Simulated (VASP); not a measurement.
# A VASP study of GaCuSe2 (PBE + D3(BJ)): structure first, properties next

Aim: relax GaCuSe2 with PBE + D3(BJ), compute its properties on that cell and hold them against experiment. The steps: full relaxation (PBE + D3(BJ)), single point with fields (PBE + D3(BJ)), bands along the symmetry lines (PBE + D3(BJ)), total and projected DOS (PBE + D3(BJ)), optical spectrum (PBE + D3(BJ)), band structure (PBE + D3(BJ) + SOC) and bands along the symmetry lines (HSE06). The start is a cell from a database of measured crystal structures.

Calculated with VASP 6.6.1; PBE with D3(BJ), no spin polarisation; plane waves and PAW (Ga_d, Cu, Se), in the first sound run; inputs show where later runs differ.

**Measured values to reproduce.**

“Growth and anisotropy of transport properties of CuGaSe2 single crystals” (2018, pmc:6251020) reports for CuGaSe2, tetragonal chalcopyrite, by temperature-dependent electrical conductivity (n-type Bridgman-grown single crystal): band gap (thermal gap from intrinsic conductivity perpendicular to c, 380-530 K) 1.72 eV [thermal activation gap from slope of log conductivity over 380-530 K, not an optical gap …].

Report form: the programs' logs are mostly left out.

### 1. Starting point

Before any relaxation, the start is as follows. The structure is tetragonal, space group I-42d (No. 122). Conventional cell: a = 5.619 Å, b = 5.619 Å, c = 11.026 Å, α = 90.00°, β = 90.00°, γ = 90.00°. Ga has 4 Se at 2.42 Å nearest. Nearest to Cu lie 4 Se at 2.42 Å. Se has 2 Ga at 2.42 Å and 2 Cu at 2.42 Å nearest. Farther neighbours and most contacts between anions are not listed.

### 2. Full relaxation (PBE + D3(BJ))

The start need not lie at this functional's minimum. ISIF = 3 frees volume, shape and positions, and EDIFFG sets the threshold on forces and stress at which the search stops. PBE, the usual starting point, adds the gradient of the density. A dispersion term adds the long-range attraction that semilocal functionals lack. D3 with Becke-Johnson damping keeps a finite attraction at short range.

File INCAR:

```
SYSTEM = GaCuSe2
PREC = Accurate
ENCUT = 400
EDIFF = 1E-06
NELM = 100
ISMEAR = 0
SIGMA = 0.05
LREAL = .FALSE.
ALGO = Normal
GGA = PE
IVDW = 12
NBANDS = 44
LASPH = .TRUE.
LORBIT = 11
LWAVE = .FALSE.
LCHARG = .FALSE.
KPAR = 4
IBRION = 2
NSW = 60
ISIF = 3
EDIFFG = -0.01
```

File POSCAR:

```
GaCuSe2
1.0
   -2.8095500000      2.8095500000      5.5130000000
    2.8095500000     -2.8095500000      5.5130000000
    2.8095500000      2.8095500000     -5.5130000000
Ga Cu Se
2 2 4
Direct
    0.5000000000      0.5000000000      0.0000000000
    0.2500000000      0.7500000000      0.5000000000
    0.0000000000      0.0000000000      0.0000000000
    0.7500000000      0.2500000000      0.5000000000
    0.3750000000      0.3756200000      0.5006200000
    0.6243800000      0.1250000000      0.9993800000
    0.8750000000      0.8743800000      0.4993800000
    0.1256200000      0.6250000000      0.0006200000
```

File KPOINTS:

```
Automatic mesh
0
Gamma
6 6 6
0 0 0
```

Potentials, in the order of the species: Ga_d, Cu and Se (PBE family, release 64).

Command:

```
mpirun -np 4 vasp_std
```

The job ended after 7.8 min (4 MPI ranks of AMD EPYC 7R43, shared host; peak memory 1.6 GiB; 31 min of CPU time).

This run has no spin polarisation, although Cu can carry a moment. The gap is read on the k-mesh alone, so it is an upper bound where the band edges lie off the mesh. The run keeps the 8 symmetry operations of its start, so it cannot find a distortion of lower symmetry.

Relaxation path:

```
step  energy less that of the first step (eV)  largest force (eV/Å)  pressure (GPa)  volume (Å³)
   1                                   0.0000                0.3785            0.06       174.07
   2                                  -0.0212                0.1999           -0.14       174.28
   3                                  -0.0295                0.0064           -0.32       174.51
   4                                  -0.0304                0.0046            0.20       173.20
   5                                  -0.0306                0.0009            0.06       173.59
   6                                  -0.0310                0.0020            0.04       173.63
   7                                  -0.0311                0.0024            0.03       173.66
   8                                  -0.0312                0.0031            0.01       173.72
```

```
conventional cell, symmetrised  before   after  change
                         a (Å)   5.619   5.594  -0.4 %
                         b (Å)   5.619   5.594  -0.4 %
                         c (Å)  11.026  11.102  +0.7 %
              volume (Å³/atom)   21.76   21.72  -0.2 %
```

The atoms that moved most (Å, as changes of fractional coordinates times the final cell):

| atom | dx | dy | dz | length |
| --- | --- | --- | --- | --- |
| Se8 | 0.000 | -0.041 | 0.000 | 0.041 |
| Se5 | -0.041 | 0.000 | 0.000 | 0.041 |
| Se7 | 0.041 | 0.000 | 0.000 | 0.041 |
| Se6 | 0.000 | 0.041 | 0.000 | 0.041 |

Final coordinates:

```cif
data_structure
_symmetry_space_group_name_H-M 'P 1'
_symmetry_Int_Tables_number 1
_cell_length_a 6.8164
_cell_length_b 6.8164
_cell_length_c 6.8164
_cell_angle_alpha 131.546
_cell_angle_beta 131.546
_cell_angle_gamma 70.947
_cell_volume 173.72
loop_
_atom_site_label
_atom_site_type_symbol
_atom_site_fract_x
_atom_site_fract_y
_atom_site_fract_z
_atom_site_occupancy
Ga1 Ga 0.50000 0.50000 0.00000 1
Ga2 Ga 0.25000 0.75000 0.50000 1
Cu3 Cu 0.00000 0.00000 0.00000 1
Cu4 Cu 0.75000 0.25000 0.50000 1
Se5 Se 0.37500 0.36834 0.49334 1
Se6 Se 0.63166 0.12500 0.00666 1
Se7 Se 0.87500 0.88166 0.50666 1
Se8 Se 0.11834 0.62500 0.99334 1
```

Numbers from this step:

* electrons: 72
* bands: 44
* irreducible k-points: 30
* symmetry operations: 8
* free energy (TOTEN): -33.80 eV
* Fermi energy: 4.171 eV
* pressure: 0.01308 GPa
* metallic: no
* valence top at k: 0, 0, 0
* conduction bottom at k: 0, 0, 0
* least direct gap at k: 0, 0, 0
* SCF cycles over all ionic steps: 64
* gap on the k-mesh: 0.1798 eV
* least direct gap on the k-mesh: 0.1798 eV

It ends with a largest force of 0.003 eV/Å and a pressure of 0.01 GPa. The volume lies -0.2 % from that of the database's start, which holds the thermal and zero-point expansion of its experiment.

### 3. Single point with fields (PBE + D3(BJ))

The relaxed cell gets a fresh self-consistent run, on a basis set for its own volume, to fix the density and to check the remaining stress.

Changes to INCAR since step 2:

```diff
@@ -15,7 +15,5 @@
 LWAVE = .FALSE.
-LCHARG = .FALSE.
-KPAR = 4
-IBRION = 2
-NSW = 60
-ISIF = 3
-EDIFFG = -0.01
+LCHARG = .TRUE.
+ISIF = 2
+LELF = .TRUE.
+LVHAR = .TRUE.
```

File POSCAR:

```
GaCuSe2
1.0
   -2.7970952541      2.7970952541      5.5511515154
    2.7970952541     -2.7970952541      5.5511515154
    2.7970952541      2.7970952541     -5.5511515154
Ga Cu Se
2 2 4
Direct
    0.5000000000      0.5000000000      0.0000000000
    0.2500000000      0.7500000000      0.5000000000
    0.0000000000      0.0000000000      0.0000000000
    0.7500000000      0.2500000000      0.5000000000
    0.3750000000      0.3683418803      0.4933418803
    0.6316581197      0.1250000000      0.0066581197
    0.8750000000      0.8816581197      0.5066581197
    0.1183418803      0.6250000000      0.9933418803
```

KPOINTS is that of step 2.

Command:

```
mpirun -np 4 vasp_std
```

It took 2.3 min on 4 MPI ranks; peak memory 0.78 GiB; 9 min of CPU time.

Numbers from this step:

* SCF cycles: 16
* pressure: 0.01671 GPa
* gap on the k-mesh: 0.1799 eV
* least direct gap on the k-mesh: 0.1799 eV

Valence electrons inside each PAW sphere by angular momentum. Sphere charges, by row:

| atom | s (e) | p (e) | d (e) | tot (e) |
| --- | --- | --- | --- | --- |
| Ga1 | 0.875 | 0.717 | 10.02 | 11.61 |
| Ga2 | 0.875 | 0.717 | 10.02 | 11.61 |
| Cu3 | 0.376 | 0.357 | 9.27 | 10 |
| Cu4 | 0.376 | 0.357 | 9.27 | 10 |
| Se5 | 1.445 | 2.389 | 0.051 | 3.886 |
| Se6 | 1.445 | 2.389 | 0.051 | 3.886 |
| Se7 | 1.445 | 2.389 | 0.051 | 3.886 |
| Se8 | 1.445 | 2.389 | 0.051 | 3.886 |

Valence density in the ac plane of the conventional cell at fractional y = 0.000, with atoms of Ga and Cu within 0.2 Å of it. It is the smooth field of the valence electrons, not physical close to the nuclei.

Ten steps, logarithmic in the rise over the least value, from '0' (0 e/Å³) to '9' (14 e/Å³), each cell a mean:
```
973100000001258
532110000011124
111111100111111
001111222111100
000112566321000
000014899621000
000013798521000
000112354211000
011111111111110
221111000011112
752110000001246
984100000001269
973100000001268
532110000001135
111111100111111
001111222111100
000112576421000
000014899621000
000014798521000
000112454211000
011111111111110
221111000011112
652110000001236
973100000001269
```
Columns run along a (5.6 Å), rows up along c (11.1 Å), edges of the conventional cell, whose origin can differ from the input's. Atoms in or near the plane, at fractional coordinates: Ga at (0.00, 0.50), Ga at (0.50, 0.25), Cu at (0.00, 0.00), Cu at (0.50, 0.75).

ELF in the ac plane of the conventional cell at fractional y = 0.000, with atoms of Ga and Cu within 0.2 Å of it. It is the smooth field of the valence electrons, not physical close to the nuclei.

Ten even steps from '_' (0.01) to '@' (0.51), each cell a mean:
```
__..------..______..::----::__
::--==****==..__..--++**++--::
--==**@@@@**--::--++%%@@%%++--
::--**%%%%++------==##@@##==::
__..--++==--::..::--==++==::__
____..::----______::----..____
____::------..____::----::..__
__::==##**==--::::--++##**--..
--==##@@@@**==----++%%@@%%++--
==++##@@%%**--..::==##@@%%**++
--++****==::..____::--****++==
..::++==::__________..==++==..
..--++++--..______..::++++==..
==++##%%**==..__..--++####**++
==++%%@@@@##==----++%%@@@@##==
::--**%%@@%%++==++**@@@@##==::
__..--++##**==--==++****==::__
____..--++++::....==++==..____
____..--++++--..::==++==..____
__..==**##**++==++**##**++::..
::==##@@@@%%++====**@@@@%%++--
----**%%@@**--::::++%%@@##==--
..::--++++--..____::==++==--::
____----::..________::----::__
```
Columns run along a (5.6 Å), rows up along c (11.1 Å), edges of the conventional cell, whose origin can differ from the input's. Atoms in or near the plane, at fractional coordinates: Ga at (0.00, 0.50), Ga at (0.50, 0.25), Cu at (0.00, 0.00), Cu at (0.50, 0.75).

Electrostatic potential energy in the ac plane of the conventional cell at fractional y = 0.000, with atoms of Ga and Cu within 0.2 Å of it. With pseudopotentials it is smooth inside the atoms' cores, unlike the true potential.

Ten even steps from '0' (-46 eV) to '9' (4 eV), each cell a mean:
```
027999999999841
579999999999985
999999999999999
999999988999999
999998523699999
999996100389999
999996201489999
999998655899999
999999999999999
789999999999988
247999999999853
015899999999730
026899999999730
468999999999875
899999999999998
999999878899999
999997423689999
999985100379999
999985100389999
999998645789999
999999989999999
899999999999998
358999999999963
016999999999830
```
Columns run along a (5.6 Å; values clipped at the 3rd and 97th percentile), rows up along c (11.1 Å), edges of the conventional cell, whose origin can differ from the input's. Atoms in or near the plane, at fractional coordinates: Ga at (0.00, 0.50), Ga at (0.50, 0.25), Cu at (0.00, 0.00), Cu at (0.50, 0.75).

In this run the pressure is 0.02 GPa, small enough to go on.

### 4. Bands along the symmetry lines (PBE + D3(BJ))

Levels along the symmetry lines show where the bands peak and cross; KPOINTS_OPT computes them in the converged potential.

File INCAR:

```
SYSTEM = GaCuSe2
PREC = Accurate
ENCUT = 400
EDIFF = 1E-06
NELM = 100
ISMEAR = 0
SIGMA = 0.05
LREAL = .FALSE.
ALGO = Normal
GGA = PE
IVDW = 12
NBANDS = 56
LASPH = .TRUE.
LORBIT = 11
LWAVE = .FALSE.
LCHARG = .FALSE.
KPAR = 4
```

POSCAR is that of step 3.

KPOINTS is that of step 3.

File KPOINTS_OPT:

```
Line mode
12
Line-mode
Reciprocal
  0.00000000   0.00000000   0.00000000 GAMMA
  0.00000000   0.00000000   0.50000000 X

  0.00000000   0.00000000   0.50000000 X
 -0.12694581   0.12694581   0.50000000 Y

 -0.12694581   0.12694581   0.50000000 Y
 -0.31347290   0.31347290   0.31347290 S

 -0.31347290   0.31347290   0.31347290 S
  0.00000000   0.00000000   0.00000000 GAMMA

  0.00000000   0.00000000   0.00000000 GAMMA
  0.50000000   0.50000000  -0.50000000 Z

  0.50000000   0.50000000  -0.50000000 Z
  0.31347290   0.68652710  -0.31347290 S1

  0.31347290   0.68652710  -0.31347290 S1
  0.00000000   0.50000000   0.00000000 N

  0.00000000   0.50000000   0.00000000 N
  0.25000000   0.25000000   0.25000000 P

  0.25000000   0.25000000   0.25000000 P
  0.50000000   0.50000000  -0.12694581 Y1

  0.50000000   0.50000000  -0.12694581 Y1
  0.50000000   0.50000000  -0.50000000 Z

  0.00000000   0.00000000   0.50000000 X
  0.25000000   0.25000000   0.25000000 P
```

Command:

```
mpirun -np 4 vasp_std
```

It took 9.6 min on 4 MPI ranks; peak memory 2 GiB; 38 min of CPU time.

Spin-orbit coupling is off here; it would split degenerate levels.

Numbers from this step:

* bands: 56
* pressure: -0.01383 GPa
* least gap on mesh and path: 0.1798 eV
* least direct gap on mesh and path: 0.1799 eV

Electronic bands along the path, in eV, zero at the valence-band top; v1 is the highest filled band, c1 the lowest empty one:

| point | v4 | v3 | v2 | v1 | c1 | c2 | c3 | c4 |
| --- | --- | --- | --- | --- | --- | --- | --- | --- |
| Γ | -1.64 | -0.10 | -0.10 | 0.00 | 0.18 | 1.90 | 2.15 | 3.94 |
| 0.45 of the way | -1.43 | -1.31 | -0.60 | -0.23 | 1.57 | 2.14 | 3.19 | 3.61 |
| X | -0.86 | -0.86 | -0.51 | -0.51 | 1.08 | 1.08 | 3.36 | 3.36 |
| 0.55 of the way | -0.87 | -0.87 | -0.59 | -0.59 | 1.18 | 1.18 | 3.56 | 3.56 |
| Y | -0.89 | -0.89 | -0.72 | -0.72 | 1.37 | 1.37 | 3.89 | 3.89 |
| 0.55 of the way | -1.32 | -1.12 | -0.79 | -0.68 | 1.87 | 2.00 | 2.81 | 3.58 |
| S | -1.49 | -1.23 | -0.78 | -0.61 | 1.89 | 2.31 | 2.48 | 3.44 |
| 0.55 of the way | -1.51 | -1.14 | -0.60 | -0.41 | 1.74 | 2.62 | 2.99 | 3.24 |
| Γ | -1.64 | -0.10 | -0.10 | 0.00 | 0.18 | 1.90 | 2.15 | 3.94 |
| 0.45 of the way | -1.58 | -0.90 | -0.44 | -0.44 | 1.45 | 1.92 | 2.31 | 2.92 |
| Z | -1.26 | -1.26 | -0.95 | -0.95 | 1.75 | 1.75 | 1.90 | 1.90 |
| 0.45 of the way | -1.38 | -1.10 | -1.01 | -0.85 | 1.76 | 1.97 | 2.10 | 2.32 |
| S1 | -1.49 | -1.23 | -0.78 | -0.61 | 1.89 | 2.31 | 2.48 | 3.44 |
| 0.45 of the way | -1.45 | -1.22 | -0.99 | -0.51 | 1.99 | 2.41 | 2.73 | 3.69 |
| N | -1.38 | -1.26 | -1.18 | -0.59 | 2.13 | 2.50 | 3.18 | 4.08 |
| 0.45 of the way | -1.23 | -1.14 | -0.83 | -0.77 | 1.71 | 2.12 | 3.18 | 3.96 |
| P | -0.87 | -0.87 | -0.71 | -0.71 | 1.51 | 1.51 | 3.13 | 3.13 |
| 0.45 of the way | -0.92 | -0.87 | -0.66 | -0.65 | 1.22 | 1.50 | 3.33 | 3.38 |
| Y1 | -0.89 | -0.89 | -0.72 | -0.72 | 1.37 | 1.37 | 3.89 | 3.89 |
| 0.55 of the way | -1.08 | -1.08 | -0.97 | -0.97 | 1.90 | 1.90 | 2.44 | 2.44 |
| Z | -1.26 | -1.26 | -0.95 | -0.95 | 1.75 | 1.75 | 1.90 | 1.90 |
| jump to X | -0.86 | -0.86 | -0.51 | -0.51 | 1.08 | 1.08 | 3.36 | 3.36 |
| 0.45 of the way | -0.86 | -0.86 | -0.61 | -0.61 | 1.26 | 1.26 | 3.28 | 3.28 |
| P | -0.87 | -0.87 | -0.71 | -0.71 | 1.51 | 1.51 | 3.13 | 3.13 |

Of the projections kept (Ga, Cu, Se), the largest for each band there; the rest of the weight can lie on other orbitals:

```
point       v4       v3       v2       v1       c1       c2       c3       c4
    Γ  Cu 0.93  Cu 0.53  Cu 0.53  Cu 0.55  Se 0.49  Ga 0.38  Se 0.40  Ga 0.59
    X  Cu 0.69  Cu 0.69  Cu 0.65  Cu 0.65  Ga 0.42  Ga 0.42  Ga 0.34  Ga 0.34
    Y  Cu 0.70  Cu 0.70  Cu 0.69  Cu 0.69  Se 0.46  Se 0.46  Se 0.40  Se 0.40
    S  Cu 0.86  Cu 0.82  Cu 0.67  Cu 0.67  Ga 0.45  Se 0.52  Ga 0.43  Se 0.43
    Γ  Cu 0.93  Cu 0.53  Cu 0.53  Cu 0.55  Se 0.49  Ga 0.38  Se 0.40  Ga 0.59
    Z  Cu 0.73  Cu 0.73  Cu 0.74  Cu 0.74  Ga 0.40  Ga 0.40  Ga 0.39  Ga 0.39
```

The path finds the gap of the mesh within 0.02 eV, so the mesh comes close to both band edges.

### 5. Total and projected DOS (PBE + D3(BJ))

A density of states needs more k-points than a total energy; ISMEAR = -5 takes tetrahedra, and LORBIT projects the states on the PAW spheres. The mesh is finer than in the run before.

Changes to INCAR since step 4:

```diff
@@ -5,3 +5,3 @@
 NELM = 100
-ISMEAR = 0
+ISMEAR = -5
 SIGMA = 0.05
@@ -17 +17,2 @@
 KPAR = 4
+NEDOS = 2001
```

POSCAR is that of step 4.

File KPOINTS:

```
Automatic mesh
0
Gamma
8 8 8
0 0 0
```

Command:

```
mpirun -np 4 vasp_std
```

Wall time 6.2 min (4 MPI ranks); peak memory 2 GiB; 24 min of CPU time.

Numbers from this step:

* irreducible k-points: 59
* Fermi energy: 4.094 eV
* pressure: -0.01132 GPa
* gap on the k-mesh: 0.1803 eV
* least direct gap on the k-mesh: 0.1803 eV

The density of states has structure finer than the step of the table below, so its rows give means over 0.5 eV, whole bins alone (the curve runs from -12.0 to 3.88 eV). Peaks (eV: height): total -3.53: 19.1, -3.31: 22.3, -2.06: 39.5, -1.55: 14.8; Cu d -3.31: 7.65, -2.06: 35.5, -1.55: 10.5, -1.18: 8.15; Se p -3.53: 6.32, -3.31: 7.21, -3.17: 5.54, -0.60: 2.14; Ga p -3.75: 0.785, -3.31: 0.714, -3.17: 0.800, 3.15: 0.904; Ga s -7.28: 2.54, -6.54: 1.36, 1.83: 1.05.

States under -12.0 eV and over 3.9 eV are left out. Table of density of states by energy, zero at the valence-band top; means over each step; values in states/eV/cell:

| energy (eV) | total | Cu d | Se p | Ga p | Ga s | Cu p | Cu s |
| --- | --- | --- | --- | --- | --- | --- | --- |
| -8.0 | 0 | 0 | 0 | 0 | 0 | 0 | 0 |
| -7.5 | 2.04 | 0.0145 | 0.433 | 0.0139 | 0.767 | 0.0112 | 0.00344 |
| -7.0 | 3.27 | 0.0464 | 0.715 | 0.0327 | 1.06 | 0.0267 | 0.0287 |
| -6.5 | 2.68 | 0.0686 | 0.612 | 0.0276 | 0.748 | 0.0175 | 0.0826 |
| -6.0 | 0 | 0 | 0 | 0 | 0 | 0 | 0 |
| -5.5 | 2.60 | 0.0646 | 0.833 | 0.129 | 0.0132 | 0.0177 | 0.290 |
| -5.0 | 4.13 | 0.234 | 1.36 | 0.187 | 0.0260 | 0.0343 | 0.382 |
| -4.5 | 5.16 | 0.496 | 1.79 | 0.327 | 0.0448 | 0.0957 | 0.159 |
| -4.0 | 7.98 | 1.20 | 2.85 | 0.521 | 0.0408 | 0.156 | 0.169 |
| -3.5 | 15.4 | 4.66 | 5.17 | 0.597 | 0.0307 | 0.336 | 0.0871 |
| -3.0 | 4.66 | 1.47 | 1.57 | 0.212 | 0.00802 | 0.0651 | 0.0114 |
| -2.5 | 0.149 | 0.126 | 0.00171 | 7.2e-4 | 0.00392 | 7.2e-5 | 2.0e-4 |
| -2.0 | 16.8 | 14.6 | 0.337 | 0.167 | 0.117 | 0.0420 | 0.0366 |
| -1.5 | 10.2 | 7.13 | 0.881 | 0.174 | 0.130 | 0.159 | 0.0377 |
| -1.0 | 7.28 | 4.22 | 1.12 | 0.163 | 0.0638 | 0.174 | 0.0460 |
| -0.5 | 5.20 | 2.50 | 1.25 | 0.101 | 0.0262 | 0.153 | 0.0111 |
| 0.0 | 0.349 | 0.151 | 0.106 | 0.00498 | 5.3e-4 | 0.00742 | 2.5e-4 |
| 0.5 | 0.0139 | 8.3e-4 | 0.00301 | 2.5e-6 | 0.00233 | 1.2e-5 | 9.0e-4 |
| 1.0 | 0.219 | 0.0134 | 0.0522 | 0.00343 | 0.0413 | 0.00302 | 0.00862 |
| 1.5 | 2.84 | 0.151 | 0.697 | 0.0624 | 0.634 | 0.0487 | 0.0478 |
| 2.0 | 4.13 | 0.261 | 0.937 | 0.159 | 0.852 | 0.0528 | 0.0221 |
| 2.5 | 2.23 | 0.119 | 0.325 | 0.213 | 0.238 | 0.0406 | 0.0231 |
| 3.0 | 3.60 | 0.112 | 0.257 | 0.563 | 0.0500 | 0.0864 | 0.146 |
| 3.5 | 3.97 | 0.107 | 0.340 | 0.583 | 0.0603 | 0.0831 | 0.241 |

The gap on this mesh is 0.18 eV. In the top eV of the valence band the largest shares in the PAW spheres are Cu d 50 % and Se p 22 %. The rest lies in smaller channels or between the spheres.

### 6. Optical spectrum (PBE + D3(BJ))

LOPTICS sums transitions from filled to empty bands. NBANDS is raised for it.

File INCAR:

```
SYSTEM = GaCuSe2
PREC = Accurate
ENCUT = 400
EDIFF = 1E-06
NELM = 100
ISMEAR = 0
SIGMA = 0.05
LREAL = .FALSE.
ALGO = Normal
GGA = PE
IVDW = 12
NBANDS = 100
LASPH = .TRUE.
LORBIT = 11
LWAVE = .FALSE.
LCHARG = .FALSE.
KPAR = 4
LOPTICS = .TRUE.
NEDOS = 1500
CSHIFT = 0.1
```

POSCAR is that of step 5.

KPOINTS is that of step 5.

Command:

```
mpirun -np 4 vasp_std
```

Wall time 9.1 min (4 MPI ranks); peak memory 4.6 GiB; 36 min of CPU time.

With so small a gap the low-energy part of the spectrum hangs on the few k-points near the gap and is not converged. These are independent-particle spectra without excitons or local fields, and fine structure depends on the mesh and on CSHIFT.

This step gave:

| Quantity | Value |
| --- | --- |
| SCF cycles | 15 |
| bands | 100 |
| Fermi energy | 4.170 eV |
| pressure | 0.02557 GPa |
| gap on the k-mesh | 0.1804 eV |
| least direct gap on the k-mesh | 0.1804 eV |

The imaginary dielectric function has structure finer than the step of the table below, so its rows give means over 1 eV, whole bins alone (the curve runs from 0 to 25.0 eV). Peaks (eV: height): xx 0.3: 12.2, 1.9: 9.82, 4.8: 10.4; zz 0.2: 25.2, 5.7: 11.3.

Table of imaginary dielectric function by photon energy; means over each step:

| photon energy (eV) | xx | zz |
| --- | --- | --- |
| 1 | 2.82 | 2.90 |
| 2 | 7.34 | 7.00 |
| 3 | 6.05 | 6.69 |
| 4 | 8.19 | 7.40 |
| 5 | 9.55 | 8.87 |
| 6 | 8.63 | 9.62 |
| 7 | 7.47 | 6.72 |
| 8 | 5.09 | 5.00 |
| 9 | 3.55 | 3.73 |
| 10 | 2.37 | 2.61 |
| 11 | 1.52 | 1.64 |
| 12 | 1.17 | 1.14 |
| 13 | 0.869 | 0.904 |
| 14 | 0.705 | 0.716 |
| 15 | 0.671 | 0.658 |
| 16 | 0.585 | 0.576 |
| 17 | 0.493 | 0.498 |
| 18 | 0.423 | 0.413 |
| 19 | 0.389 | 0.394 |
| 20 | 0.351 | 0.361 |
| 21 | 0.302 | 0.299 |
| 22 | 0.252 | 0.249 |
| 23 | 0.220 | 0.223 |
| 24 | 0.188 | 0.188 |

The real dielectric function by photon energy:

| photon energy (eV) | xx | zz |
| --- | --- | --- |
| 0 | 20.7 | 37.7 |
| 1 | 13.2 | 11.0 |
| 2 | 8.91 | 8.57 |
| 3 | 6.85 | 8.06 |
| 4 | 6.69 | 4.87 |
| 5 | 3.05 | 3.93 |
| 6 | 0.545 | 0.216 |
| 7 | -2.00 | -1.38 |
| 8 | -2.06 | -1.41 |
| 9 | -2.23 | -2.22 |
| 10 | -2.12 | -2.01 |
| 11 | -1.58 | -1.58 |
| 12 | -1.03 | -1.13 |
| 13 | -0.730 | -0.696 |
| 14 | -0.491 | -0.522 |
| 15 | -0.251 | -0.239 |
| 16 | -0.180 | -0.191 |
| 17 | -0.0543 | -0.0480 |
| 18 | 0.0682 | 0.0708 |
| 19 | 0.114 | 0.145 |
| 20 | 0.207 | 0.184 |
| 21 | 0.230 | 0.224 |
| 22 | 0.298 | 0.290 |
| 23 | 0.341 | 0.344 |
| 24 | 0.393 | 0.391 |

The mean of ε2 over directions passes 5 % of its top at 0.03 eV, against a least direct gap of 0.18 eV on this mesh; what lies under the gap is the tail of the broadening by CSHIFT.

(Part 1 of 2 ends here.)

[Lines on the potential files, build, host, timing and source positions are cut from VASP's logs without a mark.]

[Logs are printed without paths, hosts, clocks, repeated set-up lines and the standing remarks that a program may print on its own settings, such as how far it seeks lower states.]

[Hosts, paths, dates, database ids (printed as entryN), source tags and the programs' standing remarks are cut or masked in the printed files.]

[A measured line is paired with the nearest computed mode of its activity, which favours agreement.]

[In band tables of VASP the shares of atoms and orbitals are scaled to a sum of 1 inside the atoms' spheres.]
